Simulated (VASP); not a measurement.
# CrIr (P-6m2) in VASP: single point with r2SCAN

Aim: the single point of CrIr with r2SCAN.

Program: VASP 6.6.1. These are calculated values, not measurements. Logs are shortened: lines on timing, memory, paths and dates and some standing lists are left out, and cuts for length are marked.

### 1 The cell of the first run

Symmetry: P-6m2, No. 187, hexagonal system. Conventional cell: a = 2.668 Å, b = 2.668 Å, c = 4.200 Å, α = 90.00°, β = 90.00°, γ = 120.00°. Cr (site symmetry -6m2) has 6 Ir at 2.60 Å and 6 Cr at 2.67 Å within 3.4 Å. Within 3.4 Å of Ir (site symmetry -6m2) lie 6 Cr at 2.60 Å and 6 Ir at 2.67 Å.

### 2 Single point, r2SCAN, collinear spin

Contents of POSCAR:

```
CrIr
1.0
    2.6675331477      0.0000000000      0.0000000000
   -1.3337665739      2.3101514714      0.0000000000
    0.0000000000      0.0000000000      4.1997431500
Cr Ir
1 1
Direct
    0.6666666667      0.3333333333      0.0000000000
    0.3333333333      0.6666666667      0.5000000000
```

Contents of INCAR.step1:

```
SYSTEM = CrIr
PREC = Accurate
ENCUT = 520
ISMEAR = -1
SIGMA = 0.1
LREAL = .False.
LASPH = .True.
NELM = 150
ISPIN = 2
MAGMOM = 0.15 0.15
NUPDOWN = 0.3
LMAXMIX = 4
NBANDS = 22
GGA = PE
ALGO = Normal
EDIFF = 1E-4
LWAVE = .True.
LCHARG = .False.
```

Contents of INCAR.step2:

```
SYSTEM = CrIr
PREC = Accurate
ENCUT = 520
EDIFF = 1E-6
ISMEAR = -1
SIGMA = 0.1
LREAL = .False.
LASPH = .True.
NELM = 150
ALGO = Normal
ISIF = 2
LWAVE = .False.
LCHARG = .True.
ISPIN = 2
MAGMOM = 0.15 0.15
LORBIT = 11
NUPDOWN = 0.3
LMAXMIX = 4
METAGGA = R2SCAN
LMIXTAU = .True.
LELF = .True.
LVHAR = .True.
NBANDS = 22
ISTART = 1
```

Contents of KPOINTS:

```
Automatic mesh
0
Gamma
  16 16 9
  0 0 0
```

Potentials or basis: VASP PAW PBE potentials, release 64 (Cr_pv, Ir).

The run is started by

```
$ cat potpaw_PBE.64/Cr_pv/POTCAR potpaw_PBE.64/Ir/POTCAR > POTCAR
$ cp INCAR.step1 INCAR
$ mpirun -np 1 vasp_std > vasp.out
$ cp INCAR.step2 INCAR
$ mpirun -np 1 vasp_std > vasp.out
```

OUTCAR:

```text
SYSTEM = CrIr
   PREC = Accurate
   ENCUT = 520
   EDIFF = 1E-6
   ISMEAR = -1
   LREAL = .False.
   LASPH = .True.
   NELM = 150
   ISIF = 2
   ISPIN = 2
   LORBIT = 11
   NUPDOWN = 0.3
   METAGGA = R2SCAN
   ISTART = 1

 ion  position               nearest neighbor table
   1  0.667  0.333  0.000-   2 2.60   2 2.60   2 2.60   2 2.60   2 2.60   2 2.60
   2  0.333  0.667  0.500-   1 2.60   1 2.60   1 2.60   1 2.60   1 2.60   1 2.60

  LATTYP: Found a hexagonal cell.
 ALAT       =     2.6675331477
 C/A-ratio  =     1.5743921134

  Lattice vectors:

 A1 = (   2.6675331477,   0.0000000000,   0.0000000000)
 A2 = (  -1.3337665739,   2.3101514714,   0.0000000000)
 A3 = (   0.0000000000,   0.0000000000,   4.1997431500)

Analysis of symmetry for initial positions (statically):
=====================================================================
 Subroutine PRICEL returns:
 Original cell was already a primitive cell.

 Routine SETGRP: Setting up the symmetry group for a
 hexagonal supercell.

 Subroutine GETGRP returns: Found 12 space group operations
 (whereof 12 operations were pure point group operations)
 out of a pool of 24 trial point group operations.

The static configuration has the point symmetry D_3h.

Analysis of symmetry for dynamics (positions and initial velocities):
=====================================================================
 Subroutine PRICEL returns:
 Original cell was already a primitive cell.

 Routine SETGRP: Setting up the symmetry group for a
 hexagonal supercell.

 Subroutine GETGRP returns: Found 12 space group operations
 (whereof 12 operations were pure point group operations)
 out of a pool of 24 trial point group operations.

The dynamic configuration has the point symmetry D_3h.

Analysis of structural, dynamic, and magnetic symmetry:
=====================================================================
 Subroutine PRICEL returns:
 Original cell was already a primitive cell.

 Routine SETGRP: Setting up the symmetry group for a
 hexagonal supercell.

 Subroutine GETGRP returns: Found 12 space group operations
 (whereof 12 operations were pure point group operations)
 out of a pool of 24 trial point group operations.

The overall configuration has the point symmetry D_3h.

 Subroutine INISYM returns: Found 12 space group operations
 (whereof 12 operations are pure point group operations),
 and found     1 'primitive' translations

[... 115 lines left out ...]
  volume/ion in A,a.u.               =      12.94        87.33
  Fermi-wavevector in a.u.,A,eV,Ry     =   1.526946  2.885509 31.722843  2.331563
  Thomas-Fermi vector in A             =   2.634909
   LORBIT       =     11    0 simple, 1 ext, 2 COOP (PROOUT), +10 PAW based schemes
   METAGGA = R2SCAN    functional components
   LHFCALC =     F    Hartree Fock is set to
   AEXX    =    0.0000 exact exchange contribution
   IVDW    =     0    specifies the selected vdW correction
   LEPSILON=     F    determine dielectric tensor
   LRPA    =     F    only Hartree local field effects (RPA)
 spin polarized calculation
  energy-cutoff  :      520.00
  volume of cell :       25.88
 maximum number of plane-waves:       716
 NGX is ok and might be reduce to    20
   NGX =  9   NGY =  9   NGZ = 15

 number of electron      21.0000000 magnetization       0.3000000

 Free energy of the ion-electron system (eV)
  ---------------------------------------------------
  ext. energy  EPLUGINS =         0.00000000
  ---------------------------------------------------
  free energy    TOTEN  =       -67.43890822 eV

  energy without entropy =      -67.37879873  energy(sigma->0) =      -67.40885348

 E-fermi :  10.2794     XC(G=0): -15.1138

 val. band max:       10.3599001027   @ k =   0.1250   0.0000   0.2222
 cond. band min:      10.2851367458   @ k =   0.1250   0.0625   0.1111
 fundamental gap:     -0.0747633569
 Fermi energy:        10.3668949659

 spin component 1

 k-point     1 :       0.0000    0.0000    0.0000
  band No.  band energies     occupation
      1     -34.6744      1.00000
      2     -34.2715      1.00000
      3     -34.2715      1.00000
      4      -0.0924      1.00000
      5       3.5355      1.00000
      6       6.7725      1.00000
[... 589 lines left out ...]
     21      28.8389      0.00000
     22      30.2301      0.00000

 [... further k-points ...]

 spin component 2

 k-point     1 :       0.0000    0.0000    0.0000
  band No.  band energies     occupation
      1     -34.2450      1.00000
      2     -33.8885      1.00000
      3     -33.8885      1.00000
      4      -0.0661      1.00000
      5       3.5703      1.00000
      6       6.7844      1.00000
[... 589 lines left out ...]
     21      28.9302      0.00000
     22      30.3004      0.00000

 [... further k-points ...]

------------------------ aborting loop because EDIFF is reached ----------------------------------------

  FORCE on cell =-STRESS in cart. coord.  units (eV):
  Direction    XX          YY          ZZ          XY          YZ          ZX
  --------------------------------------------------------------------------------------
  -------------------------------------------------------------------------------------
  Total        0.1271672      0.1271672      0.0894386     -0.0000000     -0.0000000     -0.0000000
  in kB        7.8724976      7.8724976      5.5368477     -0.0000000     -0.0000000     -0.0000000
  external PRESSURE =       7.0939477 kB  Pullay stress =       0.0000000 kB

 VOLUME and BASIS-vectors are now :
 -----------------------------------------------------------------------------
  energy-cutoff  :      520.00
  volume of cell :       25.88
      direct lattice vectors                 reciprocal lattice vectors
     2.667533148  0.000000000  0.000000000     0.374878191  0.216436024  0.000000000
    -1.333766574  2.310151471  0.000000000     0.000000000  0.432872049  0.000000000
     0.000000000  0.000000000  4.199743150     0.000000000  0.000000000  0.238109800

 POSITION                                       TOTAL-FORCE (eV/Angst)
 -----------------------------------------------------------------------------------
      1.33377      0.77005      0.00000         0.000000      0.000000      0.000000
     -0.00000      1.54010      2.09987        -0.000000      0.000000      0.000000
 -----------------------------------------------------------------------------------
    total drift:                                0.000001     -0.000001      0.000000

  FREE ENERGIE OF THE ION-ELECTRON SYSTEM (eV)
  ---------------------------------------------------
  free  energy   TOTEN  =       -67.4389082232 eV

  energy  without entropy=      -67.3787987274  energy(sigma->0) =      -67.40885348

 total charge

# of ion       s       p       d       tot
------------------------------------------
    1        0.631   6.362   4.134  11.127
    2        0.752   0.824   7.013   8.588
--------------------------------------------------
tot          1.383   7.186  11.147  19.715

 magnetization (x)

# of ion       s       p       d       tot
------------------------------------------
    1        0.007   0.008   0.292   0.307
    2       -0.003   0.002  -0.017  -0.018
--------------------------------------------------
tot          0.004   0.010   0.274   0.289
```

OUTCAR.step1:

```text
SYSTEM = CrIr
   PREC = Accurate
   ENCUT = 520
   ISMEAR = -1
   LREAL = .False.
   LASPH = .True.
[... 1444 lines left out ...]
      1.33377      0.77005      0.00000         0.000000      0.000000      0.000000
     -0.00000      1.54010      2.09987        -0.000000      0.000000      0.000000
 -----------------------------------------------------------------------------------
    total drift:                               -0.000000      0.000000      0.000000

  FREE ENERGIE OF THE ION-ELECTRON SYSTEM (eV)
  ---------------------------------------------------
  free  energy   TOTEN  =       -18.6714959704 eV

  energy  without entropy=      -18.6079250217  energy(sigma->0) =      -18.63971050
```

OSZICAR.step1:

```text
N       E                     dE             d eps       ncg     rms          rms(c)
DAV:   1     0.195846053855E+03    0.19585E+03   -0.10833E+04 13200   0.106E+03
DAV:   2    -0.146337449971E+02   -0.21048E+03   -0.19809E+03 13464   0.325E+02
DAV:   3    -0.208688140816E+02   -0.62351E+01   -0.61680E+01 16652   0.657E+01
DAV:   4    -0.209294150150E+02   -0.60601E-01   -0.60546E-01 13920   0.618E+00
DAV:   5    -0.209305030384E+02   -0.10880E-02   -0.10880E-02 15810   0.852E-01    0.195E+01
DAV:   6    -0.201355689865E+02    0.79493E+00   -0.15059E+01 14184   0.323E+01    0.122E+01
DAV:   7    -0.195981107684E+02    0.53746E+00   -0.22853E+01 15120   0.341E+01    0.995E+00
DAV:   8    -0.187133850907E+02    0.88473E+00   -0.23493E+00 15834   0.107E+01    0.168E+00
DAV:   9    -0.186764706082E+02    0.36914E-01   -0.12749E-01 16870   0.225E+00    0.544E-01
DAV:  10    -0.186724017409E+02    0.40689E-02   -0.53262E-03 13856   0.626E-01    0.336E-01
DAV:  11    -0.186715394307E+02    0.86231E-03   -0.32067E-04 15184   0.140E-01    0.869E-02
DAV:  12    -0.186714959704E+02    0.43460E-04   -0.82590E-05  7104   0.660E-02
   1 F= -.18671496E+02 E0= -.18639710E+02  d E =-.635709E-01  mag=     0.3000
```

Run time: 13 min. Hardware: 1 thread of Intel Xeon 8259CL, shared host; peak memory 0.26 GiB.

What came out:

| Property | Result |
| --- | --- |
| Free energy | -67.4389 eV |
| Pressure | 0.7 GPa |
| Net moment | 0.30 μB per cell |
| Site moments | Cr +0.31; Ir -0.02 μB |
| Valence electrons inside the program's atomic spheres | Cr 11.13; Ir 8.59 |

Caveat: the PAW data sets were made with another functional, which shifts forces and pressure a little; spin-orbit coupling is left out, which moves the levels of the heavy elements; the total moment is fixed, so each spin has its own Fermi level and the state may be an excited one.
